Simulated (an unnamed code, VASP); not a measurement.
# Cross-check of WCl6 (R-3) between VASP and the unnamed code, part 2 of 2

Aim: how closely do two programs agree when they are given the same cell, functional and k mesh? The cell is taken from a series of runs on this material, whose earlier steps may have relaxed, scaled, displaced or heated it; both programs get it as it stands.

VASP 6.6.1 and the unnamed code.

So far: Set-up; the unnamed code: relaxation of cell and atoms, r2SCAN; VASP: relaxation of cell and atoms, r2SCAN.

### 3. VASP: relaxation of cell and atoms, r2SCAN (continued)

Level of this step: r2SCAN, no spin polarisation; plane waves and PAW (W, Cl) (VASP).

Numbers of over 12 decimals in the logs are rounded to 6 here.

Parts of OUTCAR (step 3):

```text
ion  position               nearest neighbor table
   1  0.000  0.000  0.000-   4 2.29   6 2.29   2 2.29   3 2.29   5 2.29   7 2.29
   2  0.775  0.376  0.082-   1 2.29
   3  0.225  0.624  0.918-   1 2.29
   4  0.376  0.082  0.775-   1 2.29
   5  0.082  0.775  0.376-   1 2.29
   6  0.624  0.918  0.225-   1 2.29
   7  0.918  0.225  0.624-   1 2.29

  LATTYP: Found a trigonal (rhomboedric) cell.
 ALAT       =     6.7166414783
 COS(alpha) =     0.5690610399

 Subroutine GETGRP returns: Found  6 space group operations
 (whereof  6 operations were pure point group operations)

The static configuration has the point symmetry S_6 .

 Found     23 irreducible k-points:

   k-points           NKPTS =     23   k-points in BZ     NKDIM =     23   number of bands    NBANDS=     31

   dimension x,y,z NGX =    56 NGY =   56 NGZ =   56
   dimension x,y,z NGXF=   112 NGYF=  112 NGZF=  112

   ENCUT  =  660.0 eV  48.51 Ry    6.96 a.u.  14.07 14.07 14.07*2*pi/ulx,y,z

   NELECT =      48.0000    total number of electrons

 k-points in reciprocal lattice and weights: Automatic mesh
   0.00000000  0.00000000  0.00000000       0.008
   0.20000000  0.00000000  0.00000000       0.048
   0.40000000 -0.00000000  0.00000000       0.048
   0.20000000  0.20000000  0.00000000       0.048
   0.40000000  0.20000000 -0.00000000       0.048
  -0.40000000 -0.00000000 -0.20000000       0.048
  -0.40000000  0.20000000 -0.00000000       0.048
   0.40000000 -0.00000000 -0.20000000       0.048
  -0.20000000  0.20000000  0.00000000       0.048
[...]
0.40000000  0.40000000  0.40000000       0.016
  -0.40000000  0.40000000  0.40000000       0.048

 average (electrostatic) potential at core
       1 -53.4162       2 -97.9388       3 -97.9388       4 -97.9388       5 -97.9388
       6 -97.9388       7 -97.9388

 E-fermi :  -0.0047

 k-point     1 :       0.0000    0.0000    0.0000
  band No.  band energies     occupation
    ...
     20      -1.1747      2.00000
     21      -1.1747      2.00000
     22      -1.1443      2.00000
     23      -1.1443      2.00000
     24      -1.0916      2.00000
     25       0.9363      0.00000
     26       1.2435      0.00000
     27       1.2435      0.00000
     28       4.8263      0.00000
     29       4.8263      0.00000
    ...

 k-point     2 :       0.2000    0.0000    0.0000
  band No.  band energies     occupation
    ...
     20      -1.4598      2.00000
     21      -1.3294      2.00000
     22      -1.1662      2.00000
     23      -1.1242      2.00000
     24      -1.0033      2.00000
     25       1.0552      0.00000
     26       1.1798      0.00000
     27       1.3313      0.00000
     28       4.7429      0.00000
     29       4.8130      0.00000
    ...

 k-point     3 :       0.4000   -0.0000    0.0000
  band No.  band energies     occupation
    ...
     20      -1.5150      2.00000
     21      -1.2423      2.00000
     22      -1.2078      2.00000
     23      -1.1197      2.00000
     24      -1.0575      2.00000
     25       1.0065      0.00000
     26       1.1879      0.00000
     27       1.5054      0.00000
     28       4.6305      0.00000
     29       4.8213      0.00000
    ...

  Total        0.0030509      0.0030509     -0.0136224     -0.0000000      0.0000000      0.0000000
  in kB        0.0254733      0.0254733     -0.1137404     -0.0000000      0.0000000      0.0000000
  external PRESSURE =      -0.0209312 kB  Pullay stress =       0.0000000 kB

  energy-cutoff  :      660.00
  volume of cell :      191.89
      direct lattice vectors                 reciprocal lattice vectors
     3.119028466  1.800771519  5.694040294     0.160306328  0.092552904  0.058540746
    -3.119028454  1.800771539  5.694040294    -0.160306328  0.092552905  0.058540746
    -0.000000012 -3.601544063  5.694040295    -0.000000001 -0.185105809  0.058540729

 POSITION                                       TOTAL-FORCE (eV/Angst)
 -----------------------------------------------------------------------------------
     -0.00000      0.00000      0.00000         0.000000     -0.000000     -0.000000
      1.24895      1.77455      7.01727        -0.001988     -0.002223      0.000248
     -1.24895     -1.77455     10.06485         0.001988      0.002223     -0.000248
      0.91233     -1.96890      7.01727        -0.000931      0.002833      0.000248
     -2.16128      0.19435      7.01727         0.002919     -0.000610      0.000248
     -0.91233      1.96890     10.06485         0.000931     -0.002833     -0.000248
      2.16128     -0.19435     10.06485        -0.002919      0.000610     -0.000248
 -----------------------------------------------------------------------------------
    total drift:                               -0.000000      0.000000     -0.000000

  FREE ENERGIE OF THE ION-ELECTRON SYSTEM (eV)
  ---------------------------------------------------
  free  energy   TOTEN  =       -94.8245064126 eV

  energy  without entropy=      -94.8245064126  energy(sigma->0) =      -94.82450641

 reached required accuracy - stopping structural energy minimisation

 total charge
# of ion       s       p       d       tot
------------------------------------------
    1        0.608   0.852   3.738   5.199
    2        1.620   3.519   0.000   5.140
    3        1.620   3.519   0.000   5.140
    4        1.620   3.519   0.000   5.140
    5        1.620   3.519   0.000   5.140
    6        1.620   3.519   0.000   5.140
    7        1.620   3.519   0.000   5.140
--------------------------------------------------
tot         10.330  21.968   3.738  36.036

[... 3 further parts left out ...]
```

This run has no spin polarisation, so a moment on W, if there is one, isn't seen. The data set W keeps the semicore shell frozen, which is cheaper and a little less accurate.

### 4. Comparison

Known differences besides the potentials themselves: VASP keeps PBE cores, the unnamed code makes them for the functional; the data sets hold 56 valence electrons in the unnamed code (on its default PAW (the set named soft_2) files) and 48 in VASP; the cutoff is 500 eV in the unnamed code and 660 eV in VASP; the unnamed code adds a Pulay correction to the stress that steers its cell, VASP none. Total energies have different zeros and are not compared.

Both answers:

```
                                         quantity  unnamed   VASP  difference
                                      volume (Å³)  193.08  191.89     +0.62 %
edge a after relaxation, in the typed setting (Å)   6.750   6.737     +0.18 %
```

### 5. Summary of results

| Property | Result |
| --- | --- |
| difference in volume (relaxation of cell and atoms, r2SCAN) | 0.62 % |

In words: The difference in volume is 0.62 % (relaxation of cell and atoms, r2SCAN), within the 1.2 % picked in this series as the mark of a large difference, as far as the stopping tolerances let one tell. The data sets hold unlike numbers of valence electrons (56 in the unnamed code and 48 in VASP), so part of the differences may come from the potentials. How closely two codes agree says nothing of how well the functional describes the real material.

[Lines on the potential files, build, host, timing and source positions are cut from VASP's logs without a mark.]

[Logs are printed without paths, hosts, clocks, repeated set-up lines and the standing remarks that a program may print on its own settings, such as how far it seeks lower states.]

[Hosts, paths, dates, database ids (printed as entryN), source tags and the programs' standing remarks are cut or masked in the printed files.]

[VASP runs that did not converge can be left out without a line of their own.]
